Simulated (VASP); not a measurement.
# MgZn3O4 (Pm) in VASP: single point with PBE

Aim: the single point of MgZn3O4 with PBE.

Program: VASP 6.6.1. These are calculated values, not measurements. Logs are shortened: lines on timing, memory, paths and dates and some standing lists are left out, and cuts for length are marked.

**1. The cell of the first run**

Symmetry: Pm, No. 6, monoclinic system. Conventional cell: a = 5.260 Å, b = 3.292 Å, c = 5.678 Å, α = 90.00°, β = 90.00°, γ = 90.00°. Within 2.6 Å of O (site symmetry m) lie 2 Mg at 1.98 Å and 2 Zn at 1.99 to 2.00 Å. Within 2.6 Å of O (site symmetry m) lie 1 Mg at 2.00 Å and 3 Zn at 2.00 Å. Within 2.6 Å of O (site symmetry m) lie 1 Mg at 1.99 Å and 3 Zn at 2.00 to 2.01 Å. Within 2.6 Å of O (site symmetry m) lie 4 Zn at 2.00 to 2.02 Å. Mg (site symmetry m) has 4 O at 1.98 to 2.00 Å within 2.6 Å. Zn (site symmetry m) has 4 O at 2.00 Å within 2.7 Å. Zn (site symmetry m) has 4 O at 1.99 to 2.02 Å within 2.6 Å. Within 2.6 Å of Zn (site symmetry m) lie 4 O at 2.00 to 2.01 Å.

**2. Single point, PBE**

Input file INCAR:

```
PREC = Accurate
ENCUT = 520
EDIFF = 1E-7
ISMEAR = 0
SIGMA = 0.01
LREAL = Auto
LASPH = True
NELM = 80
ALGO = Normal
ISIF = 2
LWAVE = False
LCHARG = True
GGA = PE
LELF = True
LVHAR = True
NBANDS = 76
```

Input file KPOINTS:

```
Automatic mesh
0
Gamma
  3 3 4
```

Input file POSCAR:

```
MgZn3O4
1.0
    6.5629000000     -0.0121300000     -0.0000200000
   -3.2919600000      5.7018300000     -0.0000200000
   -0.0000200000     -0.0000300000      5.2595100000
O Mg Zn
8 2 6
Direct
    0.3306200000      0.1642400000      0.3820600000
    0.1674800000      0.3326700000      0.8778200000
    0.3306100000      0.6642400000      0.3820600000
    0.1674800000      0.8326700000      0.8778200000
    0.8356500000      0.1667500000      0.3807700000
    0.6670000000      0.3324300000      0.8788600000
    0.8356400000      0.6667500000      0.3807700000
    0.6670000000      0.8324300000      0.8788600000
    0.1688700000      0.3333700000      0.4978500000
    0.1688700000      0.8333700000      0.4978500000
    0.3332600000      0.1655600000      0.0012000000
    0.3332600000      0.6655700000      0.0012100000
    0.6654600000      0.3316600000      0.4953600000
    0.8331800000      0.1655200000      0.9991000000
    0.6654600000      0.8316700000      0.4953500000
    0.8331700000      0.6655100000      0.9990900000
```

Potentials or basis: VASP PAW PBE potentials, release 64 (O, Mg, Zn).

The run is started by

```console
> cat potpaw_PBE.64/O/POTCAR potpaw_PBE.64/Mg/POTCAR potpaw_PBE.64/Zn/POTCAR > POTCAR
> mpirun -np 1 vasp_std > vasp.out
```

OUTCAR:

```text
PREC = Accurate
   ENCUT = 520
   EDIFF = 1E-7
   ISMEAR = 0
   LREAL = Auto
   LASPH = True
   NELM = 80
   ISIF = 2
   GGA = PE

 ion  position               nearest neighbor table
   1  0.331  0.164  0.382-  10 1.98   9 1.98  13 1.99  11 2.00
   2  0.167  0.333  0.878-   9 2.00  14 2.00  11 2.00  12 2.00
   3  0.331  0.664  0.382-  10 1.98   9 1.98  15 1.99  12 2.00
   4  0.167  0.833  0.878-  10 2.00  16 2.00  12 2.00  11 2.00
   5  0.836  0.167  0.381-   9 1.99  15 2.00  13 2.00  14 2.01
   6  0.667  0.332  0.879-  16 2.00  14 2.00  11 2.00  13 2.02
   7  0.836  0.667  0.381-  10 1.99  13 2.00  15 2.00  16 2.01
   8  0.667  0.832  0.879-  16 2.00  14 2.00  12 2.00  15 2.02
   9  0.169  0.333  0.498-   3 1.98   1 1.98   5 1.99   2 2.00  12 3.23  11 3.23  14 3.24  14 3.25
                            11 3.25  12 3.25  15 3.26  13 3.26  10 3.29  10 3.29  15 3.30  13 3.30
  10  0.169  0.833  0.498-   3 1.98   1 1.98   7 1.99   4 2.00  12 3.23  11 3.23  16 3.24  16 3.25
                            11 3.25  12 3.25  13 3.26  15 3.26   9 3.29   9 3.29  13 3.30  15 3.30
  11  0.333  0.166  0.001-   6 2.00   1 2.00   4 2.00   2 2.00  10 3.23   9 3.23  10 3.25   9 3.25

  12  0.333  0.666  0.001-   8 2.00   3 2.00   4 2.00   2 2.00  10 3.23   9 3.23  10 3.25   9 3.25

  13  0.665  0.332  0.495-   1 1.99   7 2.00   5 2.00   6 2.02  10 3.26   9 3.26   9 3.30  10 3.30

  14  0.833  0.166  0.999-   8 2.00   6 2.00   2 2.00   5 2.01   9 3.24   9 3.25
  15  0.665  0.832  0.495-   3 1.99   5 2.00   7 2.00   8 2.02  10 3.26   9 3.26   9 3.30  10 3.30

  16  0.833  0.666  0.999-   6 2.00   8 2.00   4 2.00   7 2.01  10 3.24  10 3.25

  LATTYP: Found a simple monoclinic cell.
 ALAT       =     6.5629112098
 B/A-ratio  =     0.8013989268
 C/A-ratio  =     1.0031995585
 COS(beta)  =    -0.5016005774

  Lattice vectors:

 A1 = (  -6.5629000000,   0.0121300000,   0.0000200000)
 A2 = (   0.0000200000,   0.0000300000,  -5.2595100000)
 A3 = (   3.2919600000,  -5.7018300000,   0.0000200000)

Analysis of symmetry for initial positions (statically):
=====================================================================
 Subroutine PRICEL returns:
 Original cell was already a primitive cell.

 Routine SETGRP: Setting up the symmetry group for a
 simple monoclinic supercell.

 Subroutine GETGRP returns: Found  1 space group operations
 (whereof  1 operations were pure point group operations)
 out of a pool of  4 trial point group operations.

The static configuration has the point symmetry C_1 .

Analysis of symmetry for dynamics (positions and initial velocities):
=====================================================================
 Subroutine PRICEL returns:
 Original cell was already a primitive cell.

 Routine SETGRP: Setting up the symmetry group for a
 simple monoclinic supercell.

 Subroutine GETGRP returns: Found  1 space group operations
 (whereof  1 operations were pure point group operations)
 out of a pool of  4 trial point group operations.

The dynamic configuration has the point symmetry C_1 .

 Subroutine INISYM returns: Found  1 space group operations
 (whereof  1 operations are pure point group operations),
 and found     1 'primitive' translations

----------------------------------------------------------------------------------------

                                     Primitive cell

  volume of cell :     196.6037

  direct lattice vectors                    reciprocal lattice vectors
     6.562900000 -0.012130000 -0.000020000     0.152534435  0.088065982  0.000001082
    -3.291960000  5.701830000 -0.000020000     0.000324500  0.175569640  0.000001003
    -0.000020000 -0.000030000  5.259510000     0.000000581  0.000001003  0.190131780

  length of vectors
     6.562911210  6.583909628  5.259510000     0.176131686  0.175569940  0.190131780

  position of ions in fractional coordinates (direct lattice)
     0.330620000  0.164240000  0.382060000
     0.167480000  0.332670000  0.877820000
     0.330610000  0.664240000  0.382060000
     0.167480000  0.832670000  0.877820000
     0.835650000  0.166750000  0.380770000
     0.667000000  0.332430000  0.878860000
[... 8 lines left out ...]
     0.665460000  0.831670000  0.495350000
     0.833170000  0.665510000  0.999090000

  ion indices of the primitive-cell ions
   primitive index   ion index
                 1           1
                 2           2
                 3           3
                 4           4
                 5           5
                 6           6
[... 8 lines left out ...]
                15          15
                16          16

----------------------------------------------------------------------------------------

 KPOINTS: Automatic mesh

Automatic generation of k-mesh.
 Grid dimensions read from file:
 generate k-points for:    3    3    4

 Generating k-lattice:

  Cartesian coordinates                     Fractional coordinates (reciprocal lattice)
     0.050844812  0.029355327  0.000000361     0.333333333 -0.000000000  0.000000000
     0.000108167  0.058523213  0.000000334    -0.000000000  0.333333333  0.000000000
     0.000000145  0.000000251  0.047532945     0.000000000  0.000000000  0.250000000

  Length of vectors
     0.058710562  0.058523313  0.047532945

  Shift w.r.t. Gamma in fractional coordinates (k-lattice)
     0.000000000  0.000000000  0.000000000

 Subroutine IBZKPT returns following result:
 ===========================================

 Found     19 irreducible k-points:

 Following reciprocal coordinates:
            Coordinates               Weight
  0.000000  0.000000  0.000000      1.000000
  0.333333 -0.000000  0.000000      2.000000
 -0.000000  0.333333  0.000000      2.000000
  0.333333  0.333333 -0.000000      2.000000
 -0.333333  0.333333  0.000000      2.000000
 -0.000000  0.000000  0.250000      2.000000
[... 11 lines left out ...]
  0.333333  0.333333  0.500000      2.000000
 -0.333333  0.333333  0.500000      2.000000
   k-points           NKPTS =     19   k-points in BZ     NKDIM =     19   number of bands    NBANDS=     76
   number of dos      NEDOS =    301   number of ions     NIONS =     16
   total plane-waves  NPLWV = 100000
   dimension x,y,z NGX =    50 NGY =   50 NGZ =   40
   dimension x,y,z NGXF=   100 NGYF=  100 NGZF=   80
   ions per type =               8   2   6
   NGX,Y,Z   is equivalent  to a cutoff of  12.67, 12.63, 12.64 a.u.
   NGXF,Y,Z  is equivalent  to a cutoff of  25.33, 25.25, 25.29 a.u.
 SYSTEM =  unknown system
   PREC   = accura    normal or accurate (medium, high low for compatibility)
   ISTART =      0    job   : 0-new  1-cont  2-samecut
   ICHARG =      2    charge: 1-file 2-atom 10-const
   ISPIN  =      1    spin polarized calculation?
   LNONCOLLINEAR =      F non collinear calculations
   LSORBIT =      F    spin-orbit coupling
   LASPH  =      T    aspherical Exc in radial PAW
   ENCUT  =  520.0 eV  38.22 Ry    6.18 a.u.  12.20 12.24  9.78*2*pi/ulx,y,z
   NELM   =     80;   NELMIN=  2; NELMDL= -5     # of ELM steps
   EDIFF  = 0.1E-06   stopping-criterion for ELM
   LREAL  =      T    real-space projection
   EDIFFG = 0.1E-05   stopping-criterion for IOM
   NSW    =      0    number of steps for IOM
   IBRION =     -1    ionic relax: 0-MD 1-quasi-New 2-CG
   NFREE  =      0    steps in history (QN), initial steepest desc. (CG)
   ISIF   =      2    stress and relaxation
   ISYM   =      2    0-nonsym 1-usesym 2-fastsym
   POTIM  = 0.5000    time-step for ionic-motion
   TEBEG  =    0.0;   TEEND  =   0.0 temperature during run
   PSTRESS=    0.0 pullay stress
   NELECT =     124.0000    total number of electrons
   NUPDOWN=      -1.0000    fix difference up-down
   EMIN   =  10.00;   EMAX   =-10.00  energy-range for DOS
   EFERMI =   0.00;   METHOD = LEGACY
   ISMEAR =     0;   SIGMA  =   0.01  broadening in eV -4-tet -1-fermi 0-gaus
   EFERMI_NEDOS =   21; number of points for ismear=-14 and -15
   IALGO  =     38    algorithm
   IMIX   =      4    mixing-type and parameters
     AMIX     =   0.40;   BMIX     =  1.00
     AMIX_MAG =   1.60;   BMIX_MAG =  1.00
  volume/ion in A,a.u.               =      12.29        82.92
  Fermi-wavevector in a.u.,A,eV,Ry     =   1.403950  2.653080 26.818095  1.971074
  Thomas-Fermi vector in A             =   2.526560
   LORBIT       =      0    0 simple, 1 ext, 2 COOP (PROOUT), +10 PAW based schemes
   GGA     = PE    functional components
   LHFCALC =     F    Hartree Fock is set to
   AEXX    =    0.0000 exact exchange contribution
   IVDW    =     0    specifies the selected vdW correction
   LEPSILON=     F    determine dielectric tensor
   LRPA    =     F    only Hartree local field effects (RPA)
 non-spin polarized calculation
 Gauss-broadening in eV      SIGMA  =   0.01
  energy-cutoff  :      520.00
  volume of cell :      196.60
 maximum number of plane-waves:      5324
 NGX is ok and might be reduce to    50
   NGX = 25   NGY = 25   NGZ = 19

 number of electron     124.0000047 magnetization

 Free energy of the ion-electron system (eV)
  ---------------------------------------------------
  ext. energy  EPLUGINS =         0.00000000
  ---------------------------------------------------
  free energy    TOTEN  =       -77.20167397 eV

  energy without entropy =      -77.20167397  energy(sigma->0) =      -77.20167397

 E-fermi :   1.1078     XC(G=0): -10.4442

 val. band max:        0.9859246809   @ k =   0.0000   0.0000   0.0000
 cond. band min:       2.2394010329   @ k =   0.0000   0.0000   0.0000
 fundamental gap:      1.2534763520
 Fermi energy:         1.1078190958

 k-point     1 :       0.0000    0.0000    0.0000
  band No.  band energies     occupation
      1     -16.5000      2.00000
      2     -15.9179      2.00000
      3     -15.8601      2.00000
      4     -15.8444      2.00000
      5     -15.8201      2.00000
      6     -15.6426      2.00000
[... 66 lines left out ...]
     73       8.6379      0.00000
     74       9.3120      0.00000
[... 1384 lines left out ...]
     73       9.6738      0.00000
     74       9.8838      0.00000
 [bands above 74 left out]

------------------------ aborting loop because EDIFF is reached ----------------------------------------

  FORCE on cell =-STRESS in cart. coord.  units (eV):
  Direction    XX          YY          ZZ          XY          YZ          ZX
  --------------------------------------------------------------------------------------
  -------------------------------------------------------------------------------------
  Total        0.6887706      0.6894184      0.6998193     -0.0005621      0.0014232      0.0000575
  in kB        5.6129802      5.6182598      5.7030190     -0.0045804      0.0115980      0.0004686
  external PRESSURE =       5.6447530 kB  Pullay stress =       0.0000000 kB

 VOLUME and BASIS-vectors are now :
 -----------------------------------------------------------------------------
  energy-cutoff  :      520.00
  volume of cell :      196.60
      direct lattice vectors                 reciprocal lattice vectors
     6.562900000 -0.012130000 -0.000020000     0.152534435  0.088065982  0.000001082
    -3.291960000  5.701830000 -0.000020000     0.000324500  0.175569640  0.000001003
    -0.000020000 -0.000030000  5.259510000     0.000000581  0.000001003  0.190131780

 POSITION                                       TOTAL-FORCE (eV/Angst)
 -----------------------------------------------------------------------------------
      1.62915      0.93245      2.00944        -0.060293     -0.035599      0.040965
      0.00400      1.89477      4.61689         0.003247      0.000119     -0.065242
     -0.01690      3.78336      2.00943        -0.060096     -0.035591      0.041117
     -1.64198      4.74568      4.61688         0.002962     -0.000166     -0.065380
      4.93535      0.94063      2.00264         0.057064      0.034891      0.020341
      3.28309      1.88734      4.62235         0.001736     -0.001012     -0.003282
[... 8 lines left out ...]
      1.62951      4.73395      2.60527         0.003885      0.002266      0.005487
      3.27716      3.78449      5.25469         0.000578      0.001124     -0.000707
 -----------------------------------------------------------------------------------
    total drift:                                0.006698     -0.000473     -0.000906

  FREE ENERGIE OF THE ION-ELECTRON SYSTEM (eV)
  ---------------------------------------------------
  free  energy   TOTEN  =       -77.2016739720 eV

  energy  without entropy=      -77.2016739720  energy(sigma->0) =      -77.20167397
```

It took 13 min on 1 thread of Intel Xeon Platinum 8259CL at 2.50GHz (Skylake/Cascade Lake), shared host; peak memory 0.4 GiB.

What came out:

```
Free energy            : -77.2017 eV
Pressure               : 0.6 GPa
Largest force          : 0.081 eV/Å
Band gap on the k mesh : 1.25 eV
```

Forces in eV/Å, atoms in the order of the input:
```
O   -0.060 -0.036  0.041
O    0.003  0.000 -0.065
O   -0.060 -0.036  0.041
O    0.003  0.000 -0.065
O    0.057  0.035  0.020
O    0.002 -0.001 -0.003
O    0.057  0.035  0.020
O    0.001 -0.001 -0.003
Mg  -0.003  0.000  0.004
Mg  -0.004  0.000  0.004
Zn  -0.003 -0.001 -0.001
Zn  -0.002 -0.002 -0.002
Zn   0.004  0.003  0.005
Zn   0.001  0.001 -0.001
Zn   0.004  0.002  0.005
Zn   0.001  0.001 -0.001
```
